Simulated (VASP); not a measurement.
# NbRu3 (P-6m2) in VASP: notebook

Runs on NbRu3. Level: r2SCAN. Tasks: single point, relaxation of volume and atoms at fixed shape.

All numbers are computed with VASP 6.6.1; they aren't measurements. Logs are shortened: lines on timing, memory, paths and dates and some standing lists are left out, and cuts for length are marked.

## 1. The cell of the first run

The structure is hexagonal, space group P-6m2 (No. 187). Conventional cell: a = 2.747 Å, b = 2.747 Å, c = 8.922 Å, α = 90.00°, β = 90.00°, γ = 120.00°. Nb (site symmetry -6m2) has 6 Nb at 2.75 Å and 6 Ru at 2.86 Å within 3.6 Å. Ru (site symmetry -6m2) has 12 Ru at 2.62 to 2.75 Å within 3.5 Å. Within 3.5 Å of Ru (site symmetry 3m) lie 9 Ru at 2.62 to 2.75 Å and 3 Nb at 2.86 Å.

## 2. Single point, r2SCAN

File POSCAR:

```
NbRu3
1.0
    2.7470296055      0.0000000000      0.0000000000
   -1.3735148028      2.3789974233      0.0000000000
    0.0000000000      0.0000000000      8.9222245625
Nb Ru
1 3
Direct
    0.0000000000      0.0000000000      0.5000000000
    0.0000000000      0.0000000000      0.0000000000
    0.3333333333      0.6666666667      0.7663007226
    0.3333333333      0.6666666667      0.2336992774
```

File INCAR.step1:

```
SYSTEM = NbRu3
PREC = Accurate
ENCUT = 520
ISMEAR = -1
SIGMA = 0.1
LREAL = .False.
LASPH = .True.
NELM = 100
NBANDS = 36
GGA = PE
ALGO = Normal
EDIFF = 1E-4
LWAVE = .True.
LCHARG = .False.
```

File INCAR.step2:

```
SYSTEM = NbRu3
PREC = Accurate
ENCUT = 520
EDIFF = 1E-6
ISMEAR = -1
SIGMA = 0.1
LREAL = .False.
LASPH = .True.
NELM = 100
ALGO = Normal
ISIF = 2
LWAVE = .False.
LCHARG = .True.
METAGGA = R2SCAN
LMIXTAU = .True.
LELF = .True.
LVHAR = .True.
NBANDS = 36
ISTART = 1
```

File KPOINTS:

```
regular mesh
0
Gamma
  8 8 3
  0 0 0
```

Potentials or basis: VASP PAW PBE potentials, release 64 (Nb_sv, Ru_pv).

Command:

```bash
$ cat potpaw_PBE.64/Nb_sv/POTCAR potpaw_PBE.64/Ru_pv/POTCAR > POTCAR
$ cp INCAR.step1 INCAR
$ mpirun -np 1 vasp_std > vasp.out
$ cp INCAR.step2 INCAR
$ mpirun -np 1 vasp_std > vasp.out
```

OUTCAR:

```text
SYSTEM = NbRu3
   PREC = Accurate
   ENCUT = 520
   EDIFF = 1E-6
   ISMEAR = -1
   LREAL = .False.
   LASPH = .True.
   NELM = 100
   ISIF = 2
   METAGGA = R2SCAN
   ISTART = 1

 ion  position               nearest neighbor table
   1  0.000  0.000  0.500-   3 2.86   4 2.86   3 2.86   4 2.86   3 2.86   4 2.86
   2  0.000  0.000  0.000-   3 2.62   4 2.62   3 2.62   4 2.62   3 2.62   4 2.62
   3  0.333  0.667  0.766-   2 2.62   2 2.62   2 2.62   1 2.86   1 2.86   1 2.86
   4  0.333  0.667  0.234-   2 2.62   2 2.62   2 2.62   1 2.86   1 2.86   1 2.86

  LATTYP: Found a hexagonal cell.
 ALAT       =     2.7470296055
 C/A-ratio  =     3.2479535512

  Lattice vectors:

 A1 = (   2.7470296055,   0.0000000000,   0.0000000000)
 A2 = (  -1.3735148028,   2.3789974233,   0.0000000000)
 A3 = (   0.0000000000,   0.0000000000,   8.9222245625)

Analysis of symmetry for initial positions (statically):
=====================================================================
 Subroutine PRICEL returns:
 Original cell was already a primitive cell.

 Routine SETGRP: Setting up the symmetry group for a
 hexagonal supercell.

 Subroutine GETGRP returns: Found 12 space group operations
 (whereof 12 operations were pure point group operations)
 out of a pool of 24 trial point group operations.

The static configuration has the point symmetry D_3h.

Analysis of symmetry for dynamics (positions and initial velocities):
=====================================================================
 Subroutine PRICEL returns:
 Original cell was already a primitive cell.

 Routine SETGRP: Setting up the symmetry group for a
 hexagonal supercell.

 Subroutine GETGRP returns: Found 12 space group operations
 (whereof 12 operations were pure point group operations)
 out of a pool of 24 trial point group operations.

The dynamic configuration has the point symmetry D_3h.

 Subroutine INISYM returns: Found 12 space group operations
 (whereof 12 operations are pure point group operations),
 and found     1 'primitive' translations

----------------------------------------------------------------------------------------

                                     Primitive cell

  volume of cell :      58.3083

  direct lattice vectors                    reciprocal lattice vectors
     2.747029605  0.000000000  0.000000000     0.364029568  0.210172569  0.000000000
    -1.373514803  2.378997423  0.000000000     0.000000000  0.420345138  0.000000000
     0.000000000  0.000000000  8.922224563     0.000000000  0.000000000  0.112079672

  length of vectors
     2.747029605  2.747029606  8.922224563     0.420345138  0.420345138  0.112079672

  position of ions in fractional coordinates (direct lattice)
     0.000000000  0.000000000  0.500000000
     0.000000000  0.000000000  0.000000000
     0.333333333  0.666666667  0.766300723
     0.333333333  0.666666667  0.233699277

  ion indices of the primitive-cell ions
   primitive index   ion index
                 1           1
                 2           2
                 3           3
                 4           4

----------------------------------------------------------------------------------------

 KPOINTS: regular mesh

Automatic generation of k-mesh.
 Grid dimensions read from file:
 generate k-points for:    8    8    3

 Generating k-lattice:

  Cartesian coordinates                     Fractional coordinates (reciprocal lattice)
     0.045503696  0.026271571  0.000000000     0.125000000 -0.000000000  0.000000000
     0.000000000  0.052543142  0.000000000     0.000000000  0.125000000  0.000000000
     0.000000000  0.000000000  0.037359891     0.000000000  0.000000000  0.333333333

  Length of vectors
     0.052543142  0.052543142  0.037359891

  Shift w.r.t. Gamma in fractional coordinates (k-lattice)
     0.000000000  0.000000000  0.000000000

 Subroutine IBZKPT returns following result:
 ===========================================

 Found     20 irreducible k-points:

 Following reciprocal coordinates:
            Coordinates               Weight
  0.000000  0.000000  0.000000      1.000000
  0.125000  0.000000  0.000000      6.000000
  0.250000  0.000000  0.000000      6.000000
  0.375000 -0.000000  0.000000      6.000000
  0.500000  0.000000  0.000000      3.000000
  0.125000  0.125000  0.000000      6.000000
[... 12 lines left out ...]
  0.250000  0.250000  0.333333     12.000000
  0.375000  0.250000  0.333333     12.000000
   k-points           NKPTS =     20   k-points in BZ     NKDIM =     20   number of bands    NBANDS=     36
   number of dos      NEDOS =    301   number of ions     NIONS =      4
   total plane-waves  NPLWV =  28000
   dimension x,y,z NGX =    20 NGY =   20 NGZ =   70
   dimension x,y,z NGXF=    40 NGYF=   40 NGZF=  140
   ions per type =               1   3
   NGX,Y,Z   is equivalent  to a cutoff of  12.10, 12.10, 13.04 a.u.
   NGXF,Y,Z  is equivalent  to a cutoff of  24.21, 24.21, 26.09 a.u.
 SYSTEM =  NbRu3
   PREC   = accura    normal or accurate (medium, high low for compatibility)
   ISTART =      1    job   : 0-new  1-cont  2-samecut
   ICHARG =      0    charge: 1-file 2-atom 10-const
   ISPIN  =      1    spin polarized calculation?
   LNONCOLLINEAR =      F non collinear calculations
   LSORBIT =      F    spin-orbit coupling
   LASPH  =      T    aspherical Exc in radial PAW
   ENCUT  =  520.0 eV  38.22 Ry    6.18 a.u.   5.11  5.11 16.59*2*pi/ulx,y,z
   NELM   =    100;   NELMIN=  2; NELMDL=  0     # of ELM steps
   EDIFF  = 0.1E-05   stopping-criterion for ELM
   LREAL  =      F    real-space projection
   EDIFFG = 0.1E-04   stopping-criterion for IOM
   NSW    =      0    number of steps for IOM
   IBRION =     -1    ionic relax: 0-MD 1-quasi-New 2-CG
   NFREE  =      0    steps in history (QN), initial steepest desc. (CG)
   ISIF   =      2    stress and relaxation
   ISYM   =      2    0-nonsym 1-usesym 2-fastsym
   POTIM  = 0.5000    time-step for ionic-motion
   TEBEG  =    0.0;   TEEND  =   0.0 temperature during run
   PSTRESS=    0.0 pullay stress
   NELECT =      55.0000    total number of electrons
   NUPDOWN=      -1.0000    fix difference up-down
   EMIN   =  10.00;   EMAX   =-10.00  energy-range for DOS
   EFERMI =   0.00;   METHOD = LEGACY
   ISMEAR =    -1;   SIGMA  =   0.10  broadening in eV -4-tet -1-fermi 0-gaus
   EFERMI_NEDOS =   21; number of points for ismear=-14 and -15
   IALGO  =     38    algorithm
   IMIX   =      4    mixing-type and parameters
     AMIX     =   0.40;   BMIX     =  1.00
     AMIX_MAG =   1.60;   BMIX_MAG =  1.00
  volume/ion in A,a.u.               =      14.58        98.37
  Fermi-wavevector in a.u.,A,eV,Ry     =   1.605532  3.034015 35.072177  2.577732
  Thomas-Fermi vector in A             =   2.701863
   LORBIT       =      0    0 simple, 1 ext, 2 COOP (PROOUT), +10 PAW based schemes
   METAGGA = R2SCAN    functional components
   LHFCALC =     F    Hartree Fock is set to
   AEXX    =    0.0000 exact exchange contribution
   IVDW    =     0    specifies the selected vdW correction
   LEPSILON=     F    determine dielectric tensor
   LRPA    =     F    only Hartree local field effects (RPA)
 non-spin polarized calculation
  energy-cutoff  :      520.00
  volume of cell :       58.31
 maximum number of plane-waves:      1583
   NGX = 11   NGY = 11   NGZ = 33

 number of electron      55.0000005 magnetization

 Free energy of the ion-electron system (eV)
  ---------------------------------------------------
  ext. energy  EPLUGINS =         0.00000000
  ---------------------------------------------------
  free energy    TOTEN  =      -101.05777570 eV

  energy without entropy =     -100.95196271  energy(sigma->0) =     -101.00486920

 E-fermi :  12.4007     XC(G=0): -14.9052

 val. band max:       12.3235163080   @ k =   0.1250   0.1250   0.3333
 cond. band min:      12.4405449114   @ k =   0.2500   0.1250   0.0000
 fundamental gap:      0.1170286035
 Fermi energy:        12.4007120680

 k-point     1 :       0.0000    0.0000    0.0000
  band No.  band energies     occupation
      1     -44.1632      2.00000
      2     -32.4877      2.00000
      3     -31.8151      2.00000
      4     -31.7772      2.00000
      5     -31.7772      2.00000
      6     -31.4886      2.00000
[... 28 lines left out ...]
     35      13.7786      0.00000
     36      16.7637      0.00000

 k-point     2 :       0.1250    0.0000    0.0000
  band No.  band energies     occupation
      1     -44.1120      2.00000
      2     -32.4528      2.00000
      3     -31.9566      2.00000
      4     -31.8053      2.00000
      5     -31.7255      2.00000
      6     -31.5620      2.00000
[... 28 lines left out ...]
     35      15.0650      0.00000
     36      16.6387      0.00000

 k-point     3 :       0.2500    0.0000    0.0000
  band No.  band energies     occupation
      1     -43.9861      2.00000
      2     -32.3765      2.00000
      3     -32.2130      2.00000
      4     -31.8723      2.00000
      5     -31.7533      2.00000
      6     -31.7495      2.00000
[... 28 lines left out ...]
     35      15.4463      0.00000
     36      16.3868      0.00000

 k-point     4 :       0.3750   -0.0000    0.0000
  band No.  band energies     occupation
      1     -43.8569      2.00000
      2     -32.4552      2.00000
      3     -32.3477      2.00000
      4     -31.9751      2.00000
      5     -31.9383      2.00000
      6     -31.8720      2.00000
[... 28 lines left out ...]
     35      16.1825      0.00000
     36      17.7249      0.00000

 k-point     5 :       0.5000    0.0000    0.0000
  band No.  band energies     occupation
      1     -43.8024      2.00000
      2     -32.5536      2.00000
      3     -32.3696      2.00000
      4     -32.0707      2.00000
      5     -31.9653      2.00000
      6     -31.8664      2.00000
[... 499 lines left out ...]
 k-point    18 :       0.3750    0.1250    0.3333
  band No.  band energies     occupation
      1     -43.8027      2.00000
      2     -32.4984      2.00000
      3     -32.3385      2.00000
      4     -32.0725      2.00000
      5     -31.9804      2.00000
      6     -31.8575      2.00000
[... 28 lines left out ...]
     35      18.3013      0.00000
     36      19.2750      0.00000

 k-point    19 :       0.2500    0.2500    0.3333
  band No.  band energies     occupation
      1     -43.8030      2.00000
      2     -32.4196      2.00000
      3     -32.3050      2.00000
      4     -32.1514      2.00000
      5     -31.9157      2.00000
      6     -31.8431      2.00000
[... 28 lines left out ...]
     35      18.8734      0.00000
     36      20.1327      0.00000

 k-point    20 :       0.3750    0.2500    0.3333
  band No.  band energies     occupation
      1     -43.7644      2.00000
      2     -32.4289      2.00000
      3     -32.2895      2.00000
      4     -32.2271      2.00000
      5     -31.9334      2.00000
      6     -31.8584      2.00000
[... 28 lines left out ...]
     35      19.6152      0.00000
     36      20.2926      0.00000

------------------------ aborting loop because EDIFF is reached ----------------------------------------

  FORCE on cell =-STRESS in cart. coord.  units (eV):
  Direction    XX          YY          ZZ          XY          YZ          ZX
  --------------------------------------------------------------------------------------
  -------------------------------------------------------------------------------------
  Total        0.1062110      0.1062110      0.6730881     -0.0000000      0.0000000      0.0000000
  in kB        2.9184320      2.9184320     18.4949014     -0.0000000      0.0000000      0.0000000
  external PRESSURE =       8.1105885 kB  Pullay stress =       0.0000000 kB

 VOLUME and BASIS-vectors are now :
 -----------------------------------------------------------------------------
  energy-cutoff  :      520.00
  volume of cell :       58.31
      direct lattice vectors                 reciprocal lattice vectors
     2.747029605  0.000000000  0.000000000     0.364029568  0.210172569  0.000000000
    -1.373514803  2.378997423  0.000000000     0.000000000  0.420345138  0.000000000
     0.000000000  0.000000000  8.922224563     0.000000000  0.000000000  0.112079672

 POSITION                                       TOTAL-FORCE (eV/Angst)
 -----------------------------------------------------------------------------------
      0.00000      0.00000      4.46111         0.000000      0.000000      0.000000
      0.00000      0.00000      0.00000         0.000000      0.000000      0.000000
     -0.00000      1.58600      6.83711        -0.000000      0.000000     -0.054965
     -0.00000      1.58600      2.08512        -0.000000      0.000000      0.054965
 -----------------------------------------------------------------------------------
    total drift:                               -0.000000      0.000000     -0.000000

  FREE ENERGIE OF THE ION-ELECTRON SYSTEM (eV)
  ---------------------------------------------------
  free  energy   TOTEN  =      -101.0577756975 eV

  energy  without entropy=     -100.9519627068  energy(sigma->0) =     -101.00486920
```

It took 2.5 min on 1 thread of Intel Xeon Platinum 8488C (Sapphire Rapids), shared host; peak memory 0.19 GiB.

What came out:

* Free energy: -101.0578 eV
* Pressure: 0.8 GPa
* Largest force: 0.055 eV/Å
* Band gap on the k mesh: zero (an odd number of electrons rules out a gap without spin polarisation)

Forces in eV/Å, atoms in the order of the input:
```
Nb   0.000  0.000  0.000
Ru   0.000  0.000  0.000
Ru   0.000  0.000 -0.055
Ru   0.000  0.000  0.055
```

Caveat: the PAW data sets were made with another functional, which shifts forces and pressure a little.

## 3. Relaxation of volume and atoms at fixed shape, r2SCAN

This run uses another cell than the first one, of 15.03 Å³/atom.

File POSCAR:

```
NbRu3
1.0
    2.7750600000      0.0000000000      0.0000000000
   -1.3875300000      2.4032730000      0.0000000000
    0.0000000000      0.0000000000      9.0132670000
Nb Ru
1 3
Direct
    0.0000000000      0.0000000000      0.5000000000
    0.0000000000      0.0000000000      0.0000000000
    0.3333333333      0.6666666667      0.7649060000
    0.3333333333      0.6666666667      0.2350940000
```

File INCAR.step1:

```
SYSTEM = NbRu3
ALGO = Normal ; EDIFF = 1E-4
ENCUT = 600 ; GGA = PE
ISMEAR = -1 ; LASPH = .TRUE.
LCHARG = .FALSE. ; LREAL = .FALSE.
LWAVE = .TRUE. ; NELM = 80
PREC = Accurate ; SIGMA = 0.1
```

File INCAR.step2:

```
SYSTEM = NbRu3
ALGO = Normal ; EDIFF = 1E-7
EDIFFG = -0.03 ; ENCUT = 600
IBRION = 2 ; ISIF = 8
ISMEAR = -1 ; ISTART = 1
LASPH = .TRUE. ; LCHARG = .FALSE.
LMIXTAU = .TRUE. ; LREAL = .FALSE.
LWAVE = .FALSE. ; METAGGA = R2SCAN
NELM = 80 ; NSW = 50
PREC = Accurate ; SIGMA = 0.1
```

File KPOINTS:

```
k-points
0
G
  8 8 3
  0 0 0
```

Potentials or basis: VASP PAW PBE potentials, release 64 (Nb_sv, Ru_pv).

Command:

```bash
$ cat potpaw_PBE.64/Nb_sv/POTCAR potpaw_PBE.64/Ru_pv/POTCAR > POTCAR
$ cp INCAR.step1 INCAR
$ mpirun -np 1 vasp_std > vasp.out
$ cp INCAR.step2 INCAR
$ mpirun -np 1 vasp_std > vasp.out
```

It took 17 min on 1 thread of Intel Xeon Platinum 8488C (Sapphire Rapids), shared host; peak memory 0.24 GiB.

It converged, with:

* Free energy: -101.0534 eV
* Relaxed volume: 14.61 Å³/atom
* Relaxed cell: a = 2.749 Å, b = 2.749 Å, c = 8.928 Å, α = 90.00°, β = 90.00°, γ = 120.00°
* Space group after relaxing (to 0.1 Å): P-6m2 (No. 187)
* Energy gained by relaxing: 10.5 meV/atom
* Ionic steps: 7
* Pressure after relaxing: 0.2 GPa
* Band gap on the k mesh: zero (an odd number of electrons rules out a gap without spin polarisation)

Stress tensor (GPa, compression positive):
```
-0.26  0.00  0.00
 0.00 -0.26  0.00
 0.00  0.00  1.06
```

Step by step:
| step | energy change (eV) | largest force (eV/Å) | pressure (GPa) | volume (Å³) |
| --- | --- | --- | --- | --- |
| 1 | 0.0000 | 0.2349 | -7.51 | 60.11 |
| 2 | 0.2760 | 0.4261 | 25.51 | 54.19 |
| 3 | -0.0414 | 0.0979 | -0.17 | 58.47 |
| 4 | -0.0414 | 0.0938 | 0.03 | 58.43 |
| 5 | -0.0414 | 0.0907 | 0.19 | 58.39 |
| 6 | -0.0420 | 0.0355 | 0.18 | 58.42 |
| 7 | -0.0421 | 0.0020 | 0.18 | 58.43 |

Final structure:
```
CELL_PARAMETERS angstrom
2.74894 0.00000 0.00000
-1.37447 2.38065 0.00000
0.00000 0.00000 8.92842
ATOMIC_POSITIONS crystal
Nb 0.00000 0.00000 0.50000
Ru 0.00000 0.00000 0.00000
Ru 0.33333 0.66667 0.76597
Ru 0.33333 0.66667 0.23403
```

Levels at points of the mesh, in eV from the Fermi level:
```
           k point  band 24  band 25  band 26  band 27  band 28  band 29  band 30  band 31
(0.00, 0.00, 0.00)    -2.02    -2.02    -1.71    -0.96    -0.96    -0.16    -0.16     1.06
(0.50, 0.00, 0.00)    -1.02    -0.92     0.48     0.67     1.30     1.54     1.78     1.79
```

Caveat: the PAW data sets were made with another functional, which shifts forces and pressure a little.

The gap in the log of VASP goes by the Fermi energy; the results here count the filled bands.